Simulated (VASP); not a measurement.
# B2O3 (Cmc2_1) in VASP: Born charges and dielectric tensor with LDA

Aim: the Born charges and dielectric tensor of B2O3 with LDA.

Program: VASP 6.6.1. These are calculated values, not measurements. Logs are shortened: lines on timing, memory, paths and dates and some standing lists are left out, and cuts for length are marked.

### Step 1. The structure

It takes space group Cmc2_1 (No. 36, orthorhombic). Conventional cell: a = 7.775 Å, b = 4.578 Å, c = 4.099 Å, α = 90.00°, β = 90.00°, γ = 90.00°. B (site symmetry 1) is surrounded by 4 O at 1.37 to 1.50 Å. O (site symmetry m) has 2 B at 1.37 Å as nearest neighbours. O (site symmetry 1) has 3 B at 1.49 to 1.50 Å as nearest neighbours.

The cell is a database's computed one.

### Step 2. Born charges and dielectric tensor, LDA

The input, INCAR:

```
  PREC = Accurate
  ENCUT = 600
  EDIFF = 1E-8
  ISMEAR = 0
  SIGMA = 0.02
  LREAL = False
  LASPH = True
  NELM = 80
  ALGO = Normal
  ISIF = 2
  LWAVE = False
  LCHARG = False
  GGA = CA
  LEPSILON = True
  IBRION = 8
  NSW = 1
```

The input, KPOINTS:

```
regular mesh
0
Gamma
  6 6 6
```

The input, POSCAR:

```
B2O3
1.0
    3.8874900000     -2.2890300000      0.0000000000
    3.8874900000      2.2890300000      0.0000000000
    0.0000000000      0.0000000000      4.0992200000
B O
4 6
Direct
    0.0054400000      0.3249500000      0.5676100000
    0.9945600000      0.6750500000      0.0676100000
    0.3249500000      0.0054400000      0.0676100000
    0.6750500000      0.9945600000      0.5676100000
    0.7539600000      0.2460400000      0.4994200000
    0.2460400000      0.7539600000      0.9994200000
    0.9212700000      0.6606900000      0.4189800000
    0.0787300000      0.3393100000      0.9189800000
    0.6606900000      0.9212700000      0.9189800000
    0.3393100000      0.0787300000      0.4189800000
```

Potentials or basis: VASP PAW LDA potentials, release 64 (B, O).

Started as:

```bash
cat potpaw_LDA.64/B/POTCAR potpaw_LDA.64/O/POTCAR > POTCAR
mpirun -np 1 vasp_std > vasp.out
```

OUTCAR:

```text
PREC = Accurate
   ENCUT = 600
   EDIFF = 1E-8
   ISMEAR = 0
   LREAL = False
   LASPH = True
   NELM = 80
   ISIF = 2
   GGA = CA
   LEPSILON = True
   IBRION = 8
   NSW = 1

 ion  position               nearest neighbor table
   1  0.005  0.325  0.568-   5 1.37   8 1.49  10 1.50   7 1.50
   2  0.995  0.675  0.068-   6 1.37   7 1.49   9 1.50   8 1.50
   3  0.325  0.005  0.068-   6 1.37  10 1.49   8 1.50   9 1.50
   4  0.675  0.995  0.568-   5 1.37   9 1.49   7 1.50  10 1.50
   5  0.754  0.246  0.499-   1 1.37   4 1.37
   6  0.246  0.754  0.999-   2 1.37   3 1.37
   7  0.921  0.661  0.419-   2 1.49   4 1.50   1 1.50
   8  0.079  0.339  0.919-   1 1.49   3 1.50   2 1.50
   9  0.661  0.921  0.919-   4 1.49   2 1.50   3 1.50
  10  0.339  0.079  0.419-   3 1.49   1 1.50   4 1.50

  LATTYP: Found a base centered orthorhombic cell.
 ALAT       =     4.5780600000
 B/A-ratio  =     1.6983132593
 C/A-ratio  =     0.8954054774

  Lattice vectors:

 A1 = (  -3.8874900000,  -2.2890300000,   0.0000000000)
 A2 = (   3.8874900000,  -2.2890300000,   0.0000000000)
 A3 = (   0.0000000000,   0.0000000000,   4.0992200000)

Analysis of symmetry for initial positions (statically):
=====================================================================
 Subroutine PRICEL returns:
 Original cell was already a primitive cell.

 Routine SETGRP: Setting up the symmetry group for a
 base centered orthorhombic supercell.

[... 1164 lines left out ...]
  1Y     3.102697  -26.340958    1.321559    0.888769   -1.707814   -2.409747    0.823076    1.509455    2.563670   -2.297498    6.492781   -0.140639   -4.450227    4.500547   -1.287542   -1.757277   -0.126413    0.255063    2.642543    5.442270    0.289225    0.922793    5.810629   -0.501229    0.789430   -1.282009   -0.686514   -0.664307    5.701511    0.596153
  1Z    -3.822631    1.323879  -29.630790    1.133341    2.411326    5.541756   -0.733175   -2.561458    6.206200   -0.410924   -0.137096   -3.071071    4.819079   -1.024182    4.443141   -0.468347    0.274467   -1.052948   -1.582496   -1.567885    4.579069    1.404124   -0.480974    8.059826   -0.753044   -0.017755    0.832485    0.414073    1.779678    4.092332
  2X     2.413055    0.890029    1.130187  -38.707456    3.103167    3.825785    9.505590    2.304463   -0.406311   -1.450808   -0.815557    0.728862   -0.495647    0.198050   -0.557672   19.618149   -5.332233   -3.405183    4.634789    1.086172   -1.211310    3.143536    0.397172    1.402237    2.869952   -1.067400   -0.023717   -1.531162   -0.763863   -1.482877
  2Y     0.888769   -1.707814    2.409747    3.102697  -26.340958   -1.321559   -2.297498    6.492781    0.140639    0.823076    1.509455   -2.563670   -1.757277   -0.126413   -0.255063   -4.450227    4.500547    1.287542    0.922793    5.810629    0.501229    2.642543    5.442270   -0.289225   -0.664307    5.701511   -0.596153    0.789430   -1.282009    0.686514
  2Z    -1.133341   -2.411326    5.541756    3.822631   -1.323879  -29.630790    0.410924    0.137096   -3.071071    0.733175    2.561458    6.206200    0.468347   -0.274467   -1.052948   -4.819079    1.024182    4.443141   -1.404124    0.480974    8.059826    1.582496    1.567885    4.579069   -0.414073   -1.779678    4.092332    0.753044    0.017755    0.832485
  3X    -1.450808    0.815557   -0.728862    9.505590   -2.304463    0.406311  -38.707456   -3.103167   -3.825785    2.413055   -0.890029   -1.130187   -0.495647   -0.198050    0.557672   19.618149    5.332233    3.405183   -1.531162    0.763863    1.482877    2.869952    1.067400    0.023717    3.143536   -0.397172   -1.402237    4.634789   -1.086172    1.211310
  3Y    -0.823076    1.509455   -2.563670    2.297498    6.492781    0.140639   -3.102697  -26.340958   -1.321559   -0.888769   -1.707814    2.409747    1.757277   -0.126413   -0.255063    4.450227    4.500547    1.287542   -0.789430   -1.282009    0.686514    0.664307    5.701511   -0.596153   -2.642543    5.442270   -0.289225   -0.922793    5.810629    0.501229
  3Z    -0.733175    2.561458    6.206200   -0.410924    0.137096   -3.071071   -3.822631   -1.323879  -29.630790    1.133341   -2.411326    5.541756   -0.468347   -0.274467   -1.052948    4.819079    1.024182    4.443141   -0.753044    0.017755    0.832485    0.414073   -1.779678    4.092332   -1.582496    1.567885    4.579069    1.404124    0.480974    8.059826
  4X     9.505590   -2.304463   -0.406311   -1.450808    0.815557    0.728862    2.413055   -0.890029    1.130187  -38.707456   -3.103167    3.825785   19.618149    5.332233   -3.405183   -0.495647   -0.198050   -0.557672    2.869952    1.067400   -0.023717   -1.531162    0.763863   -1.482877    4.634789   -1.086172   -1.211310    3.143536   -0.397172    1.402237
  4Y     2.297498    6.492781   -0.140639   -0.823076    1.509455    2.563670   -0.888769   -1.707814   -2.409747   -3.102697  -26.340958    1.321559    4.450227    4.500547   -1.287542    1.757277   -0.126413    0.255063    0.664307    5.701511    0.596153   -0.789430   -1.282009   -0.686514   -0.922793    5.810629   -0.501229   -2.642543    5.442270    0.289225
  4Z     0.410924   -0.137096   -3.071071    0.733175   -2.561458    6.206200   -1.133341    2.411326    5.541756    3.822631    1.323879  -29.630790   -4.819079   -1.024182    4.443141    0.468347    0.274467   -1.052948   -0.414073    1.779678    4.092332    0.753044   -0.017755    0.832485   -1.404124   -0.480974    8.059826    1.582496   -1.567885    4.579069
  5X    19.620273   -4.449327    4.819788   -0.493426   -1.761893    0.468965   -0.493426    1.761893   -0.468965   19.620273    4.449327   -4.819788  -62.908043    0.000000    0.000000    0.551750    0.000000    0.000000    9.301805    5.837827   -1.100108    2.749494   -1.207406    3.282692    2.749494    1.207406   -3.282692    9.301805   -5.837827    1.100108
  5Y    -5.293241    4.481459   -1.046574    0.238804   -0.143404   -0.253150   -0.238804   -0.143404   -0.253150    5.293241    4.481459   -1.046574    0.000000  -13.374367    3.098713    0.000000    0.910391   -0.083305    4.729827    2.522911    0.154366   -0.459460   -0.628979   -0.362346    0.459460   -0.628979   -0.362346   -4.729827    2.522911    0.154366
  5Z     3.383178   -1.278982    4.398386   -0.581166   -0.246708   -1.014251    0.581166   -0.246708   -1.014251   -3.383178   -1.278982    4.398386    0.000000    3.078355  -11.098759    0.000000    0.063247    0.826552   -0.051915    0.663658   -0.949489    2.590737   -0.708770    2.701457   -2.590737   -0.708770    2.701457    0.051915    0.663658   -0.949489
  6X    -0.493426   -1.761893   -0.468965   19.620273   -4.449327   -4.819788   19.620273    4.449327    4.819788   -0.493426    1.761893    0.468965    0.551750    0.000000    0.000000  -62.908043    0.000000    0.000000    2.749494   -1.207406   -3.282692    9.301805    5.837827    1.100108    9.301805   -5.837827   -1.100108    2.749494    1.207406    3.282692
  6Y     0.238804   -0.143404    0.253150   -5.293241    4.481459    1.046574    5.293241    4.481459    1.046574   -0.238804   -0.143404    0.253150    0.000000    0.910391    0.083305    0.000000  -13.374367   -3.098713   -0.459460   -0.628979    0.362346    4.729827    2.522911   -0.154366   -4.729827    2.522911   -0.154366    0.459460   -0.628979    0.362346
  6Z     0.581166    0.246708   -1.014251   -3.383178    1.278982    4.398386    3.383178    1.278982    4.398386   -0.581166    0.246708   -1.014251    0.000000   -0.063247    0.826552    0.000000   -3.078355  -11.098759   -2.590737    0.708770    2.701457    0.051915   -0.663658   -0.949489   -0.051915   -0.663658   -0.949489    2.590737    0.708770    2.701457
  7X     3.136639    2.641791   -1.596738    4.625698    0.922532   -1.393526   -1.520723   -0.798904   -0.742137    2.878171    0.657101   -0.424015    9.299567    4.732600   -0.027037    2.751823   -0.458720   -2.617957  -20.978143   -9.095824    7.120779    0.187878    1.276768    0.499845   -0.586813    0.059564   -0.946008    0.205902    0.063092    0.126794
  7Y     0.380634    5.450534   -1.554107    1.070105    5.819787    0.470751    0.778769   -1.282520    0.002780    1.081819    5.704906    1.792876    5.831834    2.507343    0.664186   -1.206601   -0.645557    0.711796   -9.095421  -31.294407   -2.993267    1.273573    1.078454    1.146634   -0.059100    1.744109   -0.891169   -0.055612   10.917351    0.649521
  7Z    -1.402633    0.316918    4.636798   -1.209327    0.525174    8.002227    1.470292    0.678849    0.762921   -0.036436    0.583961    4.157808   -1.096872    0.154776   -0.953245   -3.280627    0.360919    2.704118    7.111920   -2.995202  -33.861683   -0.511064   -1.151506    6.554086   -0.931464    0.886387    8.466970   -0.113789    0.639723   -0.469999
  8X     4.625698    0.922532    1.393526    3.136639    2.641791    1.596738    2.878171    0.657101    0.424015   -1.520723   -0.798904    0.742137    2.751823   -0.458720    2.617957    9.299567    4.732600    0.027037    0.187878    1.276768   -0.499845  -20.978143   -9.095824   -7.120779    0.205902    0.063092   -0.126794   -0.586813    0.059564    0.946008
  8Y     1.070105    5.819787   -0.470751    0.380634    5.450534    1.554107    1.081819    5.704906   -1.792876    0.778769   -1.282520   -0.002780   -1.206601   -0.645557   -0.711796    5.831834    2.507343   -0.664186    1.273573    1.078454   -1.146634   -9.095421  -31.294407    2.993267   -0.055612   10.917351   -0.649521   -0.059100    1.744109    0.891169
  8Z     1.209327   -0.525174    8.002227    1.402633   -0.316918    4.636798    0.036436   -0.583961    4.157808   -1.470292   -0.678849    0.762921    3.280627   -0.360919    2.704118    1.096872   -0.154776   -0.953245    0.511064    1.151506    6.554086   -7.111920    2.995202  -33.861683    0.113789   -0.639723   -0.469999    0.931464   -0.886387    8.466970
  9X    -1.520723    0.798904   -0.742137    2.878171   -0.657101   -0.424015    3.136639   -2.641791   -1.596738    4.625698   -0.922532   -1.393526    2.751823    0.458720   -2.617957    9.299567   -4.732600   -0.027037   -0.586813   -0.059564   -0.946008    0.205902   -0.063092    0.126794  -20.978143    9.095824    7.120779    0.187878   -1.276768    0.499845
  9Y    -0.778769   -1.282520   -0.002780   -1.081819    5.704906   -1.792876   -0.380634    5.450534    1.554107   -1.070105    5.819787   -0.470751    1.206601   -0.645557   -0.711796   -5.831834    2.507343   -0.664186    0.059100    1.744109    0.891169    0.055612   10.917351   -0.649521    9.095421  -31.294407    2.993267   -1.273573    1.078454   -1.146634
  9Z     1.470292   -0.678849    0.762921   -0.036436   -0.583961    4.157808   -1.402633   -0.316918    4.636798   -1.209327   -0.525174    8.002227   -3.280627   -0.360919    2.704118   -1.096872   -0.154776   -0.953245   -0.931464   -0.886387    8.466970   -0.113789   -0.639723   -0.469999    7.111920    2.995202  -33.861683   -0.511064    1.151506    6.554086
 10X     2.878171   -0.657101    0.424015   -1.520723    0.798904    0.742137    4.625698   -0.922532    1.393526    3.136639   -2.641791    1.596738    9.299567   -4.732600    0.027037    2.751823    0.458720    2.617957    0.205902   -0.063092   -0.126794   -0.586813   -0.059564    0.946008    0.187878   -1.276768   -0.499845  -20.978143    9.095824   -7.120779
 10Y    -1.081819    5.704906    1.792876   -0.778769   -1.282520    0.002780   -1.070105    5.819787    0.470751   -0.380634    5.450534   -1.554107   -5.831834    2.507343    0.664186    1.206601   -0.645557    0.711796    0.055612   10.917351    0.649521    0.059100    1.744109   -0.891169   -1.273573    1.078454    1.146634    9.095421  -31.294407   -2.993267
 10Z     0.036436    0.583961    4.157808   -1.470292    0.678849    0.762921    1.209327    0.525174    8.002227    1.402633    0.316918    4.636798    1.096872    0.154776   -0.953245    3.280627    0.360919    2.704118    0.113789    0.639723   -0.469999    0.931464    0.886387    8.466970    0.511064   -1.151506    6.554086   -7.111920   -2.995202  -33.861683

 Eigenvectors and eigenvalues of the dynamical matrix
   1 f  =   38.028169 THz   238.938033 2PiTHz 1268.483177 cm-1   157.271799 meV
   2 f  =   38.022975 THz   238.905398 2PiTHz 1268.309925 cm-1   157.250319 meV
   3 f  =   35.803875 THz   224.962384 2PiTHz 1194.288729 cm-1   148.072864 meV
   4 f  =   33.664062 THz   211.517542 2PiTHz 1122.912248 cm-1   139.223312 meV
   5 f  =   31.754425 THz   199.518937 2PiTHz 1059.213607 cm-1   131.325691 meV
   6 f  =   30.194296 THz   189.716360 2PiTHz 1007.173317 cm-1   124.873520 meV
[... 19 lines left out ...]
  26 f  =    8.797668 THz    55.277376 2PiTHz  293.458603 cm-1    36.384213 meV
  27 f  =    8.497757 THz    53.392981 2PiTHz  283.454657 cm-1    35.143883 meV
  28 f/i=    0.003377 THz     0.021219 2PiTHz    0.112650 cm-1     0.013967 meV
  29 f/i=    0.005400 THz     0.033928 2PiTHz    0.180118 cm-1     0.022332 meV
  30 f/i=    0.007207 THz     0.045285 2PiTHz    0.240409 cm-1     0.029807 meV

 MACROSCOPIC STATIC DIELECTRIC TENSOR IONIC CONTRIBUTION
 ------------------------------------------------------
           3.037778     0.000000     0.000000
           0.000000     3.035456    -0.000000
           0.000000    -0.000000     3.053768
 ------------------------------------------------------

 ELASTIC MODULI CONTR FROM IONIC RELAXATION (kBar)
 Direction    XX          YY          ZZ          XY          YZ          ZX
 --------------------------------------------------------------------------------
 XX       -3346.3616  -1146.0542   -495.0834      0.0000      0.0000     -0.0000
 YY       -1146.0542  -2155.4483   -672.2006      0.0000      0.0000     -0.0000
 ZZ        -495.0834   -672.2006  -1126.9914      0.0000      0.0000     -0.0000
 XY           0.0000      0.0000      0.0000   -683.3072      0.0000     -0.0000
 YZ           0.0000      0.0000      0.0000      0.0000   -161.2463      0.0000
 ZX          -0.0000     -0.0000     -0.0000     -0.0000      0.0000   -300.6504
 --------------------------------------------------------------------------------

 PIEZOELECTRIC TENSOR IONIC CONTR  for field in x, y, z        (C/m^2)
          XX          YY          ZZ          XY          YZ          ZX
  --------------------------------------------------------------------------------
  x     0.00000    -0.00000     0.00000     0.00000     0.00000    -0.47626
  y     0.00000     0.00000     0.00000    -0.00000     0.09501    -0.00000
  z    -0.21500    -0.02689     0.09857     0.00000     0.00000    -0.00000
```

It took 32 min on 1 thread of Intel Xeon 6975P-C (Granite Rapids), shared host; peak memory 0.71 GiB.

Results:

```
Band gap on the k mesh                                  : 8.57 eV, indirect (least direct gap 8.86 eV)
Electronic dielectric tensor (diagonal)                 : 3.11, 2.96, 3.00
Born charges (mean of the diagonal)                     : B +2.56; O -1.72, -1.71 e
Highest phonon frequency at Γ, LO-TO splitting left out : 1268 cm⁻¹
```

Levels at points of the mesh, in eV from the valence-band top:
| k point | band 22 | band 23 | band 24 | band 25 | band 26 | band 27 |
| --- | --- | --- | --- | --- | --- | --- |
| (0.00, 0.00, 0.00) | -0.68 | -0.35 | -0.28 | 8.57 | 8.98 | 9.48 |
| (0.50, 0.00, 0.00) | -0.85 | -0.49 | -0.25 | 9.51 | 9.62 | 9.72 |
| (0.50, 0.50, 0.00) | -0.84 | -0.81 | -0.47 | 9.12 | 9.48 | 9.58 |
| (0.00, 0.00, 0.50) | -0.87 | -0.05 | -0.05 | 8.98 | 8.98 | 10.65 |
| (0.50, 0.00, 0.50) | -0.58 | -0.38 | -0.38 | 9.44 | 9.44 | 10.27 |
| (0.50, 0.50, 0.50) | -1.36 | -0.57 | -0.57 | 9.34 | 9.34 | 9.58 |

Phonon frequencies in cm⁻¹ (negative: imaginary):
| q point | frequencies |
| --- | --- |
| (0.000, 0.000, 0.000) | 0 0 0 283 293 326 380 445 517 550 582 587 677 707 715 804 832 837 879 880 888 898 923 970 1007 1059 1123 1194 1268 1268 |

Electronic dielectric tensor:
```
3.11 0.00 0.00
0.00 2.96 0.00
0.00 0.00 3.00
```

Born effective charge tensors (e):
atom 1, B
```
 2.86 -0.18  0.11
 0.13  2.38 -0.05
-0.05 -0.02  2.45
```
atom 2, B
```
 2.86 -0.18 -0.11
 0.13  2.38  0.05
 0.05  0.02  2.45
```
atom 3, B
```
 2.86  0.18  0.11
-0.13  2.38  0.05
-0.05  0.02  2.45
```
atom 4, B
```
 2.86  0.18 -0.11
-0.13  2.38 -0.05
 0.05 -0.02  2.45
```
atom 5, O
```
-2.93  0.00  0.00
 0.00 -1.11  0.04
 0.00  0.02 -1.10
```
atom 6, O
```
-2.93  0.00  0.00
 0.00 -1.11 -0.04
 0.00 -0.02 -1.10
```
atom 7, O
```
-1.40 -0.49  0.38
-0.51 -1.83 -0.10
 0.24 -0.16 -1.90
```
atom 8, O
```
-1.40 -0.49 -0.38
-0.51 -1.83  0.10
-0.24  0.16 -1.90
```
atom 9, O
```
-1.40  0.49  0.38
 0.51 -1.83  0.10
 0.24  0.16 -1.90
```
atom 10, O
```
-1.40  0.49 -0.38
 0.51 -1.83 -0.10
-0.24 -0.16 -1.90
```

A k mesh can miss the band edges.
